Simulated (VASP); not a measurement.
# SiGe (P6_3mc) in VASP: a series of runs

Runs on SiGe. Level: PBE. Tasks: single point.

Everything below comes from runs of VASP 6.6.1. Logs are shortened: lines on timing, memory, paths and dates and some standing lists are left out, and cuts for length are marked.

## (1) Starting point

Symmetry: P6_3mc, No. 186, hexagonal system. The conventional cell has a = 3.904 Å, b = 3.904 Å, c = 6.451 Å, α = 90.00°, β = 90.00°, γ = 120.00°. Around Ge (site symmetry 3m) lie 4 Si at 2.40 to 2.41 Å. Around Si (site symmetry 3m) lie 4 Ge at 2.40 to 2.41 Å.

The cell comes from a database or a generator and needn't be the stable form of this composition.

## (2) Single point, PBE

File INCAR:

```
  PREC = Accurate
  ENCUT = 460
  EDIFF = 1E-6
  ISMEAR = 1
  SIGMA = 0.02
  LREAL = False
  LASPH = True
  NELM = 100
  ALGO = Normal
  ISIF = 2
  LWAVE = False
  LCHARG = False
  GGA = PE
  NBANDS = 26
  ADDGRID = False
```

File KPOINTS:

```
Automatic mesh
0
Gamma
  10 10 6
```

File POSCAR:

```
SiGe
1.0
    3.9044512986      0.0000000000      0.0000000000
   -1.9522256493      3.3813540124      0.0000000000
    0.0000000000      0.0000000000      6.4507830000
Ge Si
2 2
Direct
    0.3333333333      0.6666666667      0.0003920000
    0.6666666667      0.3333333333      0.5003920000
    0.3333333333      0.6666666667      0.3746070000
    0.6666666667      0.3333333333      0.8746070000
```

Potentials or basis: VASP PAW PBE potentials, release 64 (Ge_d, Si).

Launch:

```console
cat potpaw_PBE.64/Ge_d/POTCAR potpaw_PBE.64/Si/POTCAR > POTCAR
mpirun -np 1 vasp_std > vasp.out
```

OUTCAR:

```text
PREC = Accurate
   ENCUT = 460
   EDIFF = 1E-6
   ISMEAR = 1
   LREAL = False
   LASPH = True
   NELM = 100
   ISIF = 2
   GGA = PE

 Found     56 irreducible k-points:

 Following reciprocal coordinates:
            Coordinates               Weight
  0.000000  0.000000  0.000000      1.000000
  0.100000  0.000000  0.000000      6.000000
  0.200000  0.000000  0.000000      6.000000
  0.300000 -0.000000  0.000000      6.000000
  0.400000 -0.000000  0.000000      6.000000
  0.500000 -0.000000  0.000000      3.000000
   k-points           NKPTS =     56   k-points in BZ     NKDIM =     56   number of bands    NBANDS=     26
   number of dos      NEDOS =    301   number of ions     NIONS =      4
   total plane-waves  NPLWV =  37632
   dimension x,y,z NGX =    28 NGY =   28 NGZ =   48
   dimension x,y,z NGXF=    56 NGYF=   56 NGZF=   96
   ions per type =               2   2
   NGX,Y,Z   is equivalent  to a cutoff of  11.92, 11.92, 12.37 a.u.
   NGXF,Y,Z  is equivalent  to a cutoff of  23.84, 23.84, 24.74 a.u.
 SYSTEM =  unknown system
   PREC   = accura    normal or accurate (medium, high low for compatibility)
   ISTART =      0    job   : 0-new  1-cont  2-samecut
   ICHARG =      2    charge: 1-file 2-atom 10-const
   ISPIN  =      1    spin polarized calculation?
   LNONCOLLINEAR =      F non collinear calculations
   LSORBIT =      F    spin-orbit coupling
   LASPH  =      T    aspherical Exc in radial PAW
   ENCUT  =  460.0 eV  33.81 Ry    5.81 a.u.   6.83  6.83 11.28*2*pi/ulx,y,z
   NELM   =    100;   NELMIN=  2; NELMDL= -5     # of ELM steps
   EDIFF  = 0.1E-05   stopping-criterion for ELM
   LREAL  =      F    real-space projection
   EDIFFG = 0.1E-04   stopping-criterion for IOM
   NSW    =      0    number of steps for IOM
   IBRION =     -1    ionic relax: 0-MD 1-quasi-New 2-CG
   NFREE  =      0    steps in history (QN), initial steepest desc. (CG)
   ISIF   =      2    stress and relaxation
   ISYM   =      2    0-nonsym 1-usesym 2-fastsym
   POTIM  = 0.5000    time-step for ionic-motion
   TEBEG  =    0.0;   TEEND  =   0.0 temperature during run
   PSTRESS=    0.0 pullay stress
   NELECT =      36.0000    total number of electrons
   NUPDOWN=      -1.0000    fix difference up-down
   EMIN   =  10.00;   EMAX   =-10.00  energy-range for DOS
   EFERMI =   0.00;   METHOD = LEGACY
   ISMEAR =     1;   SIGMA  =   0.02  broadening in eV -4-tet -1-fermi 0-gaus
   EFERMI_NEDOS =   21; number of points for ismear=-14 and -15
   IALGO  =     38    algorithm
   IMIX   =      4    mixing-type and parameters
     AMIX     =   0.40;   BMIX     =  1.00
     AMIX_MAG =   1.60;   BMIX_MAG =  1.00
  volume/ion in A,a.u.               =      21.29       143.68
  Fermi-wavevector in a.u.,A,eV,Ry     =   1.228631  2.321775 20.538443  1.509533
  Thomas-Fermi vector in A             =   2.363549
   LORBIT       =      0    0 simple, 1 ext, 2 COOP (PROOUT), +10 PAW based schemes
   GGA     = PE    functional components
   LHFCALC =     F    Hartree Fock is set to
   AEXX    =    0.0000 exact exchange contribution
   IVDW    =     0    specifies the selected vdW correction
   LEPSILON=     F    determine dielectric tensor
   LRPA    =     F    only Hartree local field effects (RPA)
 non-spin polarized calculation
 Methfessel and Paxton  Order N= 1 SIGMA  =   0.02
  energy-cutoff  :      460.00
  volume of cell :       85.17
 maximum number of plane-waves:      1926
 NGX is ok and might be reduce to    28
   NGX = 13   NGY = 13   NGZ = 23

 number of electron      35.9999974 magnetization

 Free energy of the ion-electron system (eV)
  ---------------------------------------------------
  ext. energy  EPLUGINS =         0.00000000
  ---------------------------------------------------
  free energy    TOTEN  =       -19.71524841 eV

  energy without entropy =      -19.71525227  energy(sigma->0) =      -19.71524969

 E-fermi :   5.6228     XC(G=0):  -9.6913

 val. band max:        5.6059284150   @ k =   0.0000   0.0000   0.0000
 cond. band min:       6.0615376184   @ k =   0.5000  -0.0000   0.0000
 fundamental gap:      0.4556092035
 Fermi energy:         5.6227636346

 k-point     1 :       0.0000    0.0000    0.0000
  band No.  band energies     occupation
      1     -18.9540      2.00000
      2     -18.9539      2.00000
      3     -18.9506      2.00000
      4     -18.9506      2.00000
      5     -18.9479      2.00000
      6     -18.9479      2.00000
[... 18 lines left out ...]
     25       9.9093      0.00000
     26      12.1869      0.00000

 k-point     2 :       0.1000    0.0000    0.0000
  band No.  band energies     occupation
      1     -18.9540      2.00000
      2     -18.9534      2.00000
      3     -18.9508      2.00000
      4     -18.9501      2.00000
      5     -18.9475      2.00000
      6     -18.9472      2.00000
[... 18 lines left out ...]
     25      10.3504      0.00000
     26      11.4245      0.00000

 k-point     3 :       0.2000    0.0000    0.0000
  band No.  band energies     occupation
      1     -18.9548      2.00000
      2     -18.9522      2.00000
      3     -18.9511      2.00000
      4     -18.9488      2.00000
      5     -18.9464      2.00000
      6     -18.9455      2.00000
[... 18 lines left out ...]
     25      11.3606      0.00000
     26      11.4548      0.00000

 k-point     4 :       0.3000   -0.0000    0.0000
  band No.  band energies     occupation
      1     -18.9561      2.00000
      2     -18.9522      2.00000
      3     -18.9502      2.00000
      4     -18.9475      2.00000
      5     -18.9447      2.00000
      6     -18.9436      2.00000
[... 18 lines left out ...]
     25      12.2898      0.00000
     26      12.7699      0.00000

 k-point     5 :       0.4000   -0.0000    0.0000
  band No.  band energies     occupation
      1     -18.9572      2.00000
      2     -18.9528      2.00000
      3     -18.9488      2.00000
      4     -18.9466      2.00000
      5     -18.9432      2.00000
      6     -18.9421      2.00000
[... 18 lines left out ...]
     25      12.4421      0.00000
     26      13.5482      0.00000

 k-point     6 :       0.5000   -0.0000    0.0000
  band No.  band energies     occupation
      1     -18.9576      2.00000
      2     -18.9531      2.00000
      3     -18.9484      2.00000
      4     -18.9463      2.00000
      5     -18.9426      2.00000
      6     -18.9417      2.00000
[... 18 lines left out ...]
     25      12.5925      0.00000
     26      13.7251      0.00000

 [... further k-points ...]

------------------------ aborting loop because EDIFF is reached ----------------------------------------

  FORCE on cell =-STRESS in cart. coord.  units (eV):
  Direction    XX          YY          ZZ          XY          YZ          ZX
  --------------------------------------------------------------------------------------
  -------------------------------------------------------------------------------------
  Total        1.1229267      1.1229267      1.0808511      0.0000000      0.0000000      0.0000000
  in kB       21.1251072     21.1251072     20.3335568      0.0000000      0.0000000      0.0000000
  external PRESSURE =      20.8612571 kB  Pullay stress =       0.0000000 kB

 VOLUME and BASIS-vectors are now :
 -----------------------------------------------------------------------------
  energy-cutoff  :      460.00
  volume of cell :       85.17
      direct lattice vectors                 reciprocal lattice vectors
     3.904451299  0.000000000  0.000000000     0.256117934  0.147869758  0.000000000
    -1.952225649  3.381354012  0.000000000     0.000000000  0.295739516  0.000000000
     0.000000000  0.000000000  6.450783000     0.000000000  0.000000000  0.155019941

 POSITION                                       TOTAL-FORCE (eV/Angst)
 -----------------------------------------------------------------------------------
     -0.00000      2.25424      0.00253         0.000000      0.000000      0.015391
      1.95223      1.12712      3.22792        -0.000000     -0.000000      0.015391
     -0.00000      2.25424      2.41651        -0.000000     -0.000000     -0.015391
      1.95223      1.12712      5.64190         0.000000     -0.000000     -0.015391
 -----------------------------------------------------------------------------------
    total drift:                               -0.000000     -0.000000      0.000979

  FREE ENERGIE OF THE ION-ELECTRON SYSTEM (eV)
  ---------------------------------------------------
  free  energy   TOTEN  =       -19.7152484051 eV

  energy  without entropy=      -19.7152522704  energy(sigma->0) =      -19.71524969
```

Wall time 55 s (1 thread of AMD EPYC 9R45 (Zen 5), shared host); peak memory 0.2 GiB.

These settings aren't checked as converged: the numbers below hold their error.

What came out:

```
Free energy            : -19.7152 eV
Pressure               : 2.1 GPa
Largest force          : 0.015 eV/Å
Band gap on the k mesh : 0.46 eV, indirect (least direct gap 0.47 eV)
```

(Continued in part 2 of 3.)
